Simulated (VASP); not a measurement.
# LaBi (Fm-3m) in VASP: relaxation of the atoms with r2SCAN

Aim: the relaxation of the atoms of LaBi with r2SCAN.

Everything below comes from runs of VASP 6.6.1. Logs are shortened: lines on timing, memory, paths and dates and some standing lists are left out, and cuts for length are marked.

### Step 1. The cell of the first run

It takes space group Fm-3m (No. 225, cubic). Conventional cell: a = 6.616 Å, b = 6.616 Å, c = 6.616 Å, α = 90.00°, β = 90.00°, γ = 90.00°. Within 4.4 Å of La (site symmetry m-3m) lie 6 Bi at 3.31 Å. Within 4.4 Å of Bi (site symmetry m-3m) lie 6 La at 3.31 Å.

### Step 2. Relaxation of the atoms, r2SCAN

Input file POSCAR:

```
LaBi
1.0
    0.0000000000      3.3081662900      3.3081662900
    3.3081662900      0.0000000000      3.3081662900
    3.3081662900      3.3081662900      0.0000000000
La Bi
1 1
Direct
    0.0000000000      0.0000000000      0.0000000000
    0.5000000000      0.5000000000      0.5000000000
```

Input file INCAR.step1:

```
SYSTEM = LaBi
PREC = Accurate
ENCUT = 520
ISMEAR = -1
SIGMA = 0.1
LREAL = .FALSE.
LASPH = .TRUE.
NELM = 80
GGA = PE
ALGO = Normal
EDIFF = 1E-4
LWAVE = .TRUE.
LCHARG = .FALSE.
```

Input file INCAR.step2:

```
SYSTEM = LaBi
PREC = Accurate
ENCUT = 520
EDIFF = 1E-7
ISMEAR = -1
SIGMA = 0.1
LREAL = .FALSE.
LASPH = .TRUE.
NELM = 80
ALGO = Normal
ISIF = 2
LWAVE = .FALSE.
LCHARG = .FALSE.
METAGGA = R2SCAN
LMIXTAU = .TRUE.
IBRION = 2
NSW = 50
EDIFFG = -0.01
ISTART = 1
```

Input file KPOINTS:

```
Automatic mesh
0
G
  9 9 9
  0 0 0
```

Potentials or basis: VASP PAW PBE potentials, release 64 (La, Bi_d).

Launch:

```
$ cat potpaw_PBE.64/La/POTCAR potpaw_PBE.64/Bi_d/POTCAR > POTCAR
$ cp INCAR.step1 INCAR
$ mpirun -np 1 vasp_std > vasp.out
$ cp INCAR.step2 INCAR
$ mpirun -np 1 vasp_std > vasp.out
```

OUTCAR:

```text
SYSTEM = LaBi
   PREC = Accurate
   ENCUT = 520
   EDIFF = 1E-7
   ISMEAR = -1
   LREAL = .FALSE.
   LASPH = .TRUE.
   NELM = 80
   ISIF = 2
   METAGGA = R2SCAN
   IBRION = 2
   NSW = 50
   EDIFFG = -0.01
   ISTART = 1

 ion  position               nearest neighbor table
   1  0.000  0.000  0.000-   2 3.31   2 3.31   2 3.31   2 3.31   2 3.31   2 3.31
   2  0.500  0.500  0.500-   1 3.31   1 3.31   1 3.31   1 3.31   1 3.31   1 3.31

  LATTYP: Found a face centered cubic cell.
 ALAT       =     6.6163325800

  Lattice vectors:

 A1 = (   0.0000000000,   3.3081662900,   3.3081662900)
 A2 = (   3.3081662900,   0.0000000000,   3.3081662900)
 A3 = (   3.3081662900,   3.3081662900,   0.0000000000)

Analysis of symmetry for initial positions (statically):
=====================================================================
 Subroutine PRICEL returns:
 Original cell was already a primitive cell.

 Routine SETGRP: Setting up the symmetry group for a
 face centered cubic supercell.

 Subroutine GETGRP returns: Found 48 space group operations
 (whereof 48 operations were pure point group operations)
 out of a pool of 48 trial point group operations.

The static configuration has the point symmetry O_h .

Analysis of symmetry for dynamics (positions and initial velocities):
=====================================================================
 Subroutine PRICEL returns:
 Original cell was already a primitive cell.

 Routine SETGRP: Setting up the symmetry group for a
 face centered cubic supercell.

 Subroutine GETGRP returns: Found 48 space group operations
 (whereof 48 operations were pure point group operations)
 out of a pool of 48 trial point group operations.

The dynamic configuration has the point symmetry O_h .

 Subroutine INISYM returns: Found 48 space group operations
 (whereof 48 operations are pure point group operations),
 and found     1 'primitive' translations

----------------------------------------------------------------------------------------

                                     Primitive cell

  volume of cell :      72.4089

  direct lattice vectors                    reciprocal lattice vectors
     0.000000000  3.308166290  3.308166290    -0.151141133  0.151141133  0.151141133
     3.308166290  0.000000000  3.308166290     0.151141133 -0.151141133  0.151141133
     3.308166290  3.308166290  0.000000000     0.151141133  0.151141133 -0.151141133

  length of vectors
     4.678453634  4.678453634  4.678453634     0.261784121  0.261784121  0.261784121
[... 81 lines left out ...]
   EDIFF  = 0.1E-06   stopping-criterion for ELM
   LREAL  =      F    real-space projection
   EDIFFG = -.1E-01   stopping-criterion for IOM
   NSW    =     50    number of steps for IOM
   IBRION =      2    ionic relax: 0-MD 1-quasi-New 2-CG
   NFREE  =      1    steps in history (QN), initial steepest desc. (CG)
   ISIF   =      2    stress and relaxation
   ISYM   =      2    0-nonsym 1-usesym 2-fastsym
   POTIM  = 0.5000    time-step for ionic-motion
   TEBEG  =    0.0;   TEEND  =   0.0 temperature during run
   PSTRESS=    0.0 pullay stress
   NELECT =      26.0000    total number of electrons
   NUPDOWN=      -1.0000    fix difference up-down
   EMIN   =  10.00;   EMAX   =-10.00  energy-range for DOS
   EFERMI =   0.00;   METHOD = LEGACY
   ISMEAR =    -1;   SIGMA  =   0.10  broadening in eV -4-tet -1-fermi 0-gaus
   EFERMI_NEDOS =   21; number of points for ismear=-14 and -15
   IALGO  =     38    algorithm
   IMIX   =      4    mixing-type and parameters
     AMIX     =   0.40;   BMIX     =  1.00
     AMIX_MAG =   1.60;   BMIX_MAG =  1.00
  volume/ion in A,a.u.               =      36.20       244.32
  Fermi-wavevector in a.u.,A,eV,Ry     =   1.163595  2.198876 18.421662  1.353954
  Thomas-Fermi vector in A             =   2.300143
   LORBIT       =      0    0 simple, 1 ext, 2 COOP (PROOUT), +10 PAW based schemes
   METAGGA = R2SCAN    functional components
   LHFCALC =     F    Hartree Fock is set to
   AEXX    =    0.0000 exact exchange contribution
   IVDW    =     0    specifies the selected vdW correction
   LEPSILON=     F    determine dielectric tensor
   LRPA    =     F    only Hartree local field effects (RPA)
 conjugate gradient relaxation of ions
 non-spin polarized calculation
  energy-cutoff  :      520.00
  volume of cell :       72.41
 maximum number of plane-waves:      1972
   NGX = 17   NGY = 17   NGZ = 17

 number of electron      26.0000001 magnetization

 Free energy of the ion-electron system (eV)
  ---------------------------------------------------
  ext. energy  EPLUGINS =         0.00000000
  ---------------------------------------------------
  free energy    TOTEN  =       -90.88415611 eV

  energy without entropy =      -90.87748454  energy(sigma->0) =      -90.88082032

 E-fermi :   6.8061     XC(G=0): -10.0589

 val. band max:        6.7318000220   @ k =   0.4444   0.4444   0.0000
 cond. band min:       6.9230455555   @ k =   0.0000   0.0000   0.0000
 fundamental gap:      0.1912455334
 Fermi energy:         6.8060984612

 k-point     1 :       0.0000    0.0000    0.0000
  band No.  band energies     occupation
      1     -27.2794      2.00000
      2     -15.4773      2.00000
      3     -15.4773      2.00000
      4     -15.4226      2.00000
      5     -15.4226      2.00000
      6     -15.4226      2.00000
[... 457 lines left out ...]
      4     -15.4267      2.00000
      5     -15.4109      2.00000
      6     -15.4109      2.00000
[... 9 lines left out ...]
     16       9.0103      0.00000
     17       9.0529      0.00000

 [... further k-points ...]

------------------------ aborting loop because EDIFF is reached ----------------------------------------

  FORCE on cell =-STRESS in cart. coord.  units (eV):
  Direction    XX          YY          ZZ          XY          YZ          ZX
  --------------------------------------------------------------------------------------
  -------------------------------------------------------------------------------------
  Total        0.4274316      0.4274316      0.4274316     -0.0000000      0.0000000      0.0000000
  in kB        9.4576929      9.4576929      9.4576929     -0.0000000      0.0000000      0.0000000
  external PRESSURE =       9.4576929 kB  Pullay stress =       0.0000000 kB

 VOLUME and BASIS-vectors are now :
 -----------------------------------------------------------------------------
  energy-cutoff  :      520.00
  volume of cell :       72.41
      direct lattice vectors                 reciprocal lattice vectors
     0.000000000  3.308166290  3.308166290    -0.151141133  0.151141133  0.151141133
     3.308166290  0.000000000  3.308166290     0.151141133 -0.151141133  0.151141133
     3.308166290  3.308166290  0.000000000     0.151141133  0.151141133 -0.151141133

 POSITION                                       TOTAL-FORCE (eV/Angst)
 -----------------------------------------------------------------------------------
      0.00000      0.00000      0.00000         0.000000      0.000000      0.000000
      3.30817      3.30817      3.30817        -0.000000     -0.000000     -0.000000
 -----------------------------------------------------------------------------------
    total drift:                                0.000000      0.000000     -0.000000

  FREE ENERGIE OF THE ION-ELECTRON SYSTEM (eV)
  ---------------------------------------------------
  free  energy   TOTEN  =       -90.8841561103 eV

  energy  without entropy=      -90.8774845379  energy(sigma->0) =      -90.88082032

 reached required accuracy - stopping structural energy minimisation
```

OUTCAR.step1:

```text
SYSTEM = LaBi
   PREC = Accurate
   ENCUT = 520
   ISMEAR = -1
   LREAL = .FALSE.
   LASPH = .TRUE.
[... 700 lines left out ...]
      0.00000      0.00000      0.00000         0.000000      0.000000     -0.000000
      3.30817      3.30817      3.30817        -0.000000     -0.000000      0.000000
 -----------------------------------------------------------------------------------
    total drift:                                0.000000      0.000000      0.000000

  FREE ENERGIE OF THE ION-ELECTRON SYSTEM (eV)
  ---------------------------------------------------
  free  energy   TOTEN  =       -10.9133986225 eV

  energy  without entropy=      -10.9024863610  energy(sigma->0) =      -10.90794249
```

Wall time 3.6 min (1 thread of Intel Xeon 8259CL, shared host); peak memory 0.23 GiB.

Results:

```yaml
Free_energy: -90.8842 eV
Pressure_after_relaxing: 0.9 GPa
Band_gap_on_the_k_mesh: zero (bands 13 and 14 overlap by 0.19 eV)
```

Final structure:
```
CELL_PARAMETERS angstrom
0.00000 3.30817 3.30817
3.30817 0.00000 3.30817
3.30817 3.30817 0.00000
ATOMIC_POSITIONS crystal
La 0.00000 0.00000 0.00000
Bi 0.50000 0.50000 0.50000
```

Caveat: the relaxation stopped at its first step, so nothing moved; the PAW data sets were made with another functional, which shifts forces and pressure a little; spin-orbit coupling is left out, which moves the levels of the heavy elements.

The gap in the log of VASP goes by the Fermi energy; the results here count the filled bands.